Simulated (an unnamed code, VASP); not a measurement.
# Hf2Cu in two plane-wave programs, part 2 of 2

Aim: how closely do two programs agree when they are given the same cell, functional and k mesh?  The structure shown is the end of the VASP relaxation below.

VASP 6.6.1 and the unnamed code.

So far: The starting structure; VASP: relaxation, PBEsol with D3(BJ).

### 3. The unnamed code: single point, PBEsol with D3(BJ)

Level of this step: the unnamed code beside VASP: Kohn-Sham DFT, plane waves, PBEsol with D3(BJ) (unnamed code).

The unnamed code runs on its default PAW (the set named soft_2) files.

The same cell, functional, mesh and smearing now go to the unnamed code, which takes its cutoff from its data sets.

The input, input.yaml:

```yaml
crystal:
  lattice:
    - [3.1695, 0.0, 0.0]
    - [0.0, 3.1695, 0.0]
    - [0.0, 0.0, 24.351972]
  atoms:
    - { symbol: Hf, position: [0.5, 0.5, 0.30798327] }
    - { symbol: Hf, position: [0.0, 0.0, 0.39027616] }
    - { symbol: Hf, position: [0.0, 0.0, 0.52907229] }
    - { symbol: Hf, position: [0.5, 0.5, 0.61217633] }
    - { symbol: Cu, position: [0.5, 0.5, 0.46342539] }
    - { symbol: Cu, position: [0.0, 0.0, 0.67413372] }
hamiltonian:
  xc: pbesol
  pseudopotentials: { kind: paw }
  dispersion: d3bj
kpoints:
  mp_grid: { grid: [8, 8, 1] }
scf:
  occupations: { method: gaussian, width: 0.1 }
  n_extra_bands: 5
efield:
  axis: 3
  dipole_correction: true
  ramp_width: 0.04
output:
  forces: true
  eigenvalues: true
  write_density: true
  write_potential: true
  elf: true
  volumetric_format: npy
```

Command:

```bash
$ dft run input.yaml --threads 4 --pin off --max-ram 9216MiB --backend cpu --events-out ev --progress --plain --runs-dir out
```

Numbers of over 12 decimals in the logs are rounded to 6 here.

What it wrote:

```text
scf.n_extra_bands = 5 over 71 filled bands (N_el = 142.0): the run solves 76 bands
Engine: dft, aarch64-unknown-linux-gnu
Pseudopotentials: kind: paw
Pseudopotential: Hf, paw, valence charge 26, recommended cutoff 420 eV (normal), Hf.paw
Pseudopotential: Cu, paw, valence charge 19, recommended cutoff 420 eV (normal), Cu.paw
Functional definition: PBEsol
  exchange = pbesol_x
  correlation = pbesol_c
Crystal: 6 atoms, lattice volume = 244.633 Å³
Basis set: ecut = 420 eV, 4801 PW (Γ), exchange–correlation on 48×48×360 points (8 copies of the dense FFT grid, shifted against one another)
Bands: 76, of which v1, the nominal top of the filled ones, is band 71 counted from 1 (70 counted from 0)
Symmetry: 8 space group operations
Space group: P4mm (ITA 99), of the structure as read, at distance tolerance 6.3e-5 Å
k-points: 15 of 64
Non-local potential: Hf, projectors of the file, l = 0: 3, l = 1: 2, l = 2: 2, l = 3: 3
Non-local potential: Cu, projectors of the file, l = 0: 3, l = 1: 2, l = 2: 3, l = 3: 1
PAW form: soft (Blöchl's): semilocal exchange-correlation on the pseudo side does not see the compensation charge
PAW frozen core: Hf, regenerated for the run's functional, and the local potential with it (the file was generated under x = pbe(κ = 0.804, μ = 0.219515), c = pbe(β = 0.066725))
PAW frozen core: Cu, regenerated for the run's functional, and the local potential with it (the file was generated under x = pbe(κ = 0.804, μ = 0.219515), c = pbe(β = 0.066725))
PAW one-centre angular grid: Hf, 590 points (default); XC on 64 Gauss nodes
PAW one-centre angular grid: Cu, 590 points (default); XC on 64 Gauss nodes
Initial density: superposition of atomic densities (neutral atoms: chi_scale 0, normalization atom), corrected by the library's trained network
Initial wavefunctions: pseudopotential atomic-orbital guess
Functional: x = pbesol(κ = 0.804, μ = 0.123457), c = pbesol(β = 0.046)
SCF iter   1: F=—  HF=-75570.552878 eV  |F-HF|=—  |Δ(HF+E_count)|=         —  Δρ=1.27e-2  dr2=1.53e0  ethr=1.77e-3  p=-0.040 e·Å  D=-2.98e-2 V/Å  ΔV_dip=0.73 eV  dr2_dipole=8.50e-1  V_vac-E_F(+/−)=4.88/4.16 eV  ⟨swp⟩=6.1  Hψ=3831  notcnv=0
efield: sawtooth ramp at fractional position 0.9711 (placed from the atoms, in the widest stretch of the axis that holds none; the zero of the levels goes with the place), width 0.0400; the density the first Hamiltonian is built on has a dipole p = -0.040 e·Å; the dipole correction subtracts the counter field D = -2.98e-2 V/Å, which shifts the + side's vacuum level by +0.73 eV against the − side's; the planar-averaged density in the ramp window peaks in size at 1.2e-4 e/Å³
preconditioner: auto → LDOS  [metal: Δε(μ)=0.052 eV  Ē_g=13.660 eV  σ=0.100 eV  W_gap=0.28  n_scr=62 (ndim 8)  ℏωp=25.8 eV  f_vac=0.511  D(μ)=5.16/eV (n_scr^D=14)  β→1.0]
SCF iter   2: F=—  HF=-75570.771053 eV  |F-HF|=—  |Δ(HF+E_count)|=   2.18e-1  Δρ=3.18e-2  dr2=1.69e0  ethr=1.08e-3  p=-0.020 e·Å  D=-1.49e-2 V/Å  ΔV_dip=0.36 eV  dr2_dipole=2.04e-2  V_vac-E_F(+/−)=4.51/4.15 eV  ⟨swp⟩=2.3  Hψ=2534  notcnv=0  defer=5
SCF iter   3: F=—  HF=-75570.567530 eV  |F-HF|=—  |Δ(HF+E_count)|=   2.04e-1  Δρ=1.85e-2  dr2=5.66e-1  ethr=1.08e-3  p=-0.018 e·Å  D=-1.34e-2 V/Å  ΔV_dip=0.33 eV  dr2_dipole=5.05e-3  V_vac-E_F(+/−)=4.47/4.14 eV  ⟨swp⟩=2.0  Hψ=1703  notcnv=0  defer=5
SCF iter   4: F=—  HF=-75570.477757 eV  |F-HF|=—  |Δ(HF+E_count)|=   8.98e-2  Δρ=2.87e-3  dr2=2.86e-2  ethr=3.98e-4  p=-0.023 e·Å  D=-1.70e-2 V/Å  ΔV_dip=0.41 eV  dr2_dipole=4.40e-3  V_vac-E_F(+/−)=4.50/4.09 eV  ⟨swp⟩=2.0  Hψ=1610  notcnv=0  defer=5
SCF iter   5: F=—  HF=-75570.477032 eV  |F-HF|=—  |Δ(HF+E_count)|=   7.24e-4  Δρ=1.97e-3  dr2=7.39e-3  ethr=2.02e-5  p=-0.024 e·Å  D=-1.74e-2 V/Å  ΔV_dip=0.42 eV  dr2_dipole=2.59e-7  V_vac-E_F(+/−)=4.48/4.06 eV  ⟨swp⟩=2.1  Hψ=2289  notcnv=0  defer=5
SCF iter   6: F=—  HF=-75570.476115 eV  |F-HF|=—  |Δ(HF+E_count)|=   9.17e-4  Δρ=3.96e-4  dr2=7.61e-4  ethr=5.20e-6  p=-0.023 e·Å  D=-1.73e-2 V/Å  ΔV_dip=0.42 eV  dr2_dipole=1.80e-5  V_vac-E_F(+/−)=4.47/4.04 eV  ⟨swp⟩=2.4  Hψ=1418  notcnv=0  defer=5
SCF iter   7: F=—  HF=-75570.476310 eV  |F-HF|=—  |Δ(HF+E_count)|=   1.95e-4  Δρ=2.87e-4  dr2=2.28e-4  ethr=5.36e-7  p=-0.027 e·Å  D=-1.99e-2 V/Å  ΔV_dip=0.48 eV  dr2_dipole=8.62e-5  V_vac-E_F(+/−)=4.47/3.99 eV  ⟨swp⟩=3.0  Hψ=1521  notcnv=0  defer=5
SCF iter   8: F=—  HF=-75570.476323 eV  |F-HF|=—  |Δ(HF+E_count)|=   1.30e-5  Δρ=6.91e-5  dr2=3.43e-5  ethr=1.60e-7  p=-0.028 e·Å  D=-2.10e-2 V/Å  ΔV_dip=0.51 eV  dr2_dipole=9.32e-6  V_vac-E_F(+/−)=4.47/3.96 eV  ⟨swp⟩=2.9  Hψ=2132  notcnv=0  defer=5
SCF iter   9: F=—  HF=-75570.476535 eV  |F-HF|=—  |Δ(HF+E_count)|=   2.12e-4  Δρ=5.58e-5  dr2=1.03e-5  ethr=2.42e-8  p=-0.030 e·Å  D=-2.19e-2 V/Å  ΔV_dip=0.53 eV  dr2_dipole=1.57e-6  V_vac-E_F(+/−)=4.47/3.94 eV  ⟨swp⟩=2.3  Hψ=1744  notcnv=0  defer=5
SCF iter  10: F=—  HF=-75570.476539 eV  |F-HF|=—  |Δ(HF+E_count)|=   4.11e-6  Δρ=2.95e-5  dr2=2.66e-6  ethr=7.24e-9  p=-0.030 e·Å  D=-2.23e-2 V/Å  ΔV_dip=0.54 eV  dr2_dipole=2.11e-7  V_vac-E_F(+/−)=4.47/3.93 eV  ⟨swp⟩=2.4  Hψ=1874  notcnv=0  defer=5
SCF iter  11: F=—  HF=-75570.476540 eV  |F-HF|=—  |Δ(HF+E_count)|=   6.45e-7  Δρ=1.29e-5  dr2=6.54e-7  ethr=1.87e-9  p=-0.030 e·Å  D=-2.23e-2 V/Å  ΔV_dip=0.54 eV  dr2_dipole=1.02e-7  V_vac-E_F(+/−)=4.47/3.93 eV  ⟨swp⟩=2.1  Hψ=1713  notcnv=0  defer=5
SCF iter  12: F=—  HF=-75570.476540 eV  |F-HF|=—  |Δ(HF+E_count)|=   3.54e-7  Δρ=7.54e-6  dr2=3.61e-7  ethr=4.60e-10  p=-0.030 e·Å  D=-2.24e-2 V/Å  ΔV_dip=0.54 eV  dr2_dipole=1.09e-7  V_vac-E_F(+/−)=4.47/3.93 eV  ⟨swp⟩=2.3  Hψ=1895  notcnv=0  defer=5
SCF iter  13: F=-75570.476540 eV  HF=-75570.476540 eV  |F-HF|=3.44e-8  |Δ(HF+E_count)|=   4.32e-8  Δρ=2.96e-6  dr2=4.20e-8  ethr=7.04e-11  p=-0.030 e·Å  D=-2.24e-2 V/Å  ΔV_dip=0.54 eV  dr2_dipole=7.04e-9  V_vac-E_F(+/−)=4.47/3.93 eV  ⟨swp⟩=13.5  Hψ=11732  notcnv=0
SCF 1 converged in 13 iterations: F = -75570.476540 eV  dr2 = 4.20e-8
  greatest PAW one-centre occupation: 1.000 electrons in one spin orbital (limit 2), on the Cu atom at site 5 (counted from 0), in its partial waves of l = 0
WARN: The output density's exchange-correlation potential varies sharply where the density is thin. Do not read a vacuum level from v_tot or v_xc, or from such a field of the output density. On a cell that repeats whose density bears no net charge and no dipole along the vacuum's axis use v_es (v_loc + v_h of the components); under efield.dipole_correction with no amplitude use v_es + v_field, which holds any externa [...]
SCF converged after 13 iterations
Free energy (F): -75570.476540 eV
Harris-Foulkes:  -75570.476540 eV  (|F-HF|=3.44e-8)
Internal energy: -75570.454088 eV  (E = F + TS)
E sigma→0 (E₀):  -75570.465314 eV
Entropy (-TS):   -0.022453 eV (-3.742 meV/atom)
Fermi energy:    6.609413 eV
Dipole field:    D = -0.022257 V/Å  (p = -0.030089 e·Å, saw-weighted, corrected)
Work function:   Φ+ = 4.4712 eV   Φ− = 3.9292 eV
Levels:          The Fermi level and band energies are counted from a zero that moves with the ramp; work functions are not
--- Per-component energies (eV) ---
  E_band       = -2341.696045
  E_kinetic    = 2299.815817
  E_local      = -264174.525367  (includes V_loc(G=0)·N_el)
  E_nonlocal   = -4174.829503
  E_hartree    = 130110.939505
  E_xc         = -1368.034399
  E_vxc        = -1293.174263  (∫ρ·V_xc dr)
  E_paw        = -30480.370826  (= ΣΔE_a)
  E_vpaw       = 4779.228934  (= ΣTr[D̂ρ^β])
  E_aug_tail   = 0.000497  (compensation charges beyond the density's cutoff)
  E_efield     = 0.000335  (sawtooth field / dipole correction)
  E_vefield    = -0.156222  (∫n·V_field dr)
  E_ewald      = 92213.449403
  E_disp       = -2.316321  (pairwise vdW)
  E_core_change = 5.416771  (= ΣΔE_core)
  E_smearing   = -0.022453  (= −TS)
  E_closure    = -0.000000  (closes the sum)
  Σ components = -75570.476540   (vs F -75570.476540, Δ=0.00e0)
--- Forces (eV/Å), atoms counted from 1 ---
  atom   1  Hf     0.00000000     0.00000000     0.39595582
  atom   2  Hf    -0.00000000     0.00000000    -0.06593612
  atom   3  Hf     0.00000000    -0.00000000     0.01407510
  atom   4  Hf     0.00000000     0.00000000     0.02320946
  atom   5  Cu    -0.00000000    -0.00000000    -0.32931995
  atom   6  Cu    -0.00000000    -0.00000000    -0.03803685
  max |Σ_I F_I| component: 5.25e-5 eV/Å
--- Band table (eV; the first three rows and the last of 15) ---
  k-point 0: bands = [... 67 lower, 5.1042, 5.1840, 5.7448, 6.7271, 7.2321, 7.4076, 8.1919, 8.1919, ... 1 higher]
  k-point 1: bands = [... 67 lower, 5.2502, 5.3000, 5.7752, 6.6832, 7.3867, 7.4629, 8.0290, 8.3210, ... 1 higher]
  k-point 2: bands = [... 67 lower, 5.5721, 5.6510, 5.9400, 6.5186, 7.2481, 7.5115, 7.8671, 8.2033, ... 1 higher]
  k-point 14: bands = [... 67 lower, 4.5576, 5.5184, 5.5184, 6.4675, 6.4675, 8.0146, 8.0146, 8.6812, ... 1 higher]
```

The job ended after 12 s (4 threads of Arm Neoverse V2, shared host; peak memory 0.83 GiB).

In the SCF lines HF is the Harris–Foulkes energy and dr2 the Hartree energy of the density residual, in eV; the loop may stop once dr2 is under the threshold and the program's other checks hold. Hψ counts applications of the Hamiltonian.

### 4. Differences

Known differences besides the PAW data sets themselves: the data sets hold 142 valence electrons in the unnamed code (default PAW (the set named soft_2) files) and 74 in VASP; the cutoff is 420 eV in the unnamed code and 370 eV in VASP (PREC = Normal); the unnamed code makes its cores anew for this functional, VASP keeps those of its PBE data sets; VASP leaves aspherical gradient terms in its spheres out (LASPH is not set), the unnamed code keeps them. Total energies have different zeros and are not compared.

Forces (eV/Å; atoms numbered as in POSCAR):

```tsv
atom	unnamed code x, y, z	VASP x, y, z
Hf1	0.000, 0.000, 0.396	0.000, 0.000, 0.440
Hf2	0.000, 0.000, -0.066	0.000, 0.000, -0.099
Hf3	0.000, 0.000, 0.014	0.000, 0.000, 0.021
Hf4	0.000, 0.000, 0.023	0.000, 0.000, 0.008
Cu5	0.000, 0.000, -0.329	0.000, 0.000, -0.356
Cu6	0.000, 0.000, -0.038	0.000, 0.000, -0.015
```

The forces differ by 16 meV/Å r.m.s., which is 11.7 % of the r.m.s. force of 0.14 eV/Å (both taken over all components, held atoms included).

### 5. Looking for the cause

The difference is large enough to ask for its cause, so further runs change the set-up of one program at a time, as the table lists.

```tsv
run	r.m.s. force difference (meV/Å)
as above	16
cores kept as stored, as VASP does, whose cores stay as stored	15
The unnamed code's larger PAW set (cutoff 1050 eV)	17
norm-conserving potentials (cutoff 1252 eV)	20
```

Wall times of the further runs, in the table's order: the unnamed code 9.1 s, the unnamed code 45 s and the unnamed code 26 s, on 4 threads of Arm Neoverse V2, shared host.

### 6. Outcome

```
r.m.s. force difference (single point, PBEsol with D3(BJ)) : 16 meV/Å
```

The r.m.s. force difference is 16 meV/Å (single point, PBEsol with D3(BJ)), beyond the 12 meV/Å picked in this series as the mark of a large difference. For single point, PBEsol with D3(BJ): no further run halves the r.m.s. force difference; only the unnamed code's side was varied, and the unnamed code's runs with other potentials lie closer to each other than to VASP, which for this quantity points to VASP's side; this was not tested here. Differences of this kind measure data sets and numerical settings, not the functional's error against experiment.

[Lines on the potential files, build, host, timing and source positions are cut from VASP's logs without a mark.]

[Logs are printed without paths, hosts, clocks, repeated set-up lines and the standing remarks that a program may print on its own settings, such as how far it seeks lower states.]

[Hosts, paths, dates, database ids (printed as entryN), source tags and the programs' standing remarks are cut or masked in the printed files.]
